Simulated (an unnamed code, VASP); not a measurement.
**Two plane-wave programs on NiS**

Contents of INCAR:

```
PREC = Accurate
ENCUT = 520
EDIFF = 1E-6
ISMEAR = 0
SIGMA = 0.05
LREAL = False
LASPH = True
NELM = 150
ALGO = Normal
ISIF = 2
LWAVE = False
LCHARG = False
LMAXMIX = 4
LDAU = True
LDAUTYPE = 2
LDAUL = 2 -1
LDAUU = 4 0
LDAUJ = 0 0
LDAUPRINT = 1
GGA = CA
NBANDS = 24
```

Contents of KPOINTS:

```
Automatic mesh
0
Gamma
  6 6 4
```

Contents of POSCAR:

```
NiS
1.0
    3.4250012100      0.0000000000      0.0000000000
   -1.7125006100      2.9661380600      0.0000000000
    0.0000000000      0.0000000000      5.3399998700
Ni S
2 2
Direct
    0.0000000000      0.0000000000      0.0000000000
    0.0000000000      0.0000000000      0.5000000000
    0.3333333333      0.6666666667      0.2500000000
    0.6666666667      0.3333333333      0.7500000000
```

Input for the unnamed code:

```yaml
crystal:
  lattice:
    - [3.42500121, 0.0, 0.0]
    - [-1.71250061, 2.96613806, 0.0]
    - [0.0, 0.0, 5.33999987]
  atoms:
    - { symbol: Ni, position: [0.0, 0.0, 0.0] }
    - { symbol: Ni, position: [0.0, 0.0, 0.5] }
    - { symbol: S, position: [0.3333333333, 0.6666666667, 0.25] }
    - { symbol: S, position: [0.6666666667, 0.3333333333, 0.75] }
basis:
  ecutwfc: 420
  ecutrho_ratio: 4
kpoints:
  mp_grid: { grid: [6, 6, 4] }
hamiltonian:
  xc: lda
  hubbard:
    sites: [{ site: 0, l: d, u_eff: 4.0 }, { site: 1, l: d, u_eff: 4.0 }]
scf:
  occupations: { method: gaussian, width: 0.05 }
  lower_state_search: "off"
  max_iter: 150
output:
  forces: true
  stress: true
  eigenvalues: true
  populations: true
  hubbard: { sites: [{ site: 0, l: d }, { site: 1, l: d }] }
```

Alike in both runs: task single point; functional LDA; k mesh 6 × 6 × 4; occupations gaussian, width 0.05 eV; no spin polarisation; Hubbard terms Ni d U = 4.0 eV.

```csv
,VASP,unnamed code
version,VASP 6.6.1,unnamed code
potentials or method,"VASP PAW LDA potentials, release 64 (Ni, S)","scalar-relativistic, plane waves, PAW"
plane-wave cutoff (eV),520,420
valence electrons in the cell,32,48
```

|  | VASP | unnamed code | unnamed code less VASP |
| --- | --- | --- | --- |
| gap on the k mesh at the Fermi level (eV) | none | none | - |
| pressure (GPa) | -16.3 | -12.7 | +3.67 |
| largest component of the traceless stress (GPa) | 2.93 | 3.07 | +0.149 |

The programs project onto different local orbitals, so the same U acts differently. A gap of «none» marks a metal or a gap that the smearing closes. The two sets of potentials don't hold the same shells in valence. The unnamed code warned: «filled_band_counts_differ_across_k_points».

Caveats: the run has no spin polarisation; U without spin polarisation on a metal has little footing. Spin polarisation is off, so any magnetic state and its effect on volume and gap are missing.

Run times:

- unnamed code: 2.6 s of wall time on 2 threads of an Intel Xeon Platinum 8488C (Sapphire Rapids), started by `dft run input.yaml --threads 2 --pin off --max-ram 3072MiB --backend cpu --events-out ev --progress --plain --runs-dir out`.

Each run was timed once on a shared host, so it is rough. A time includes anything else that the run computed. The unnamed code was a development build.
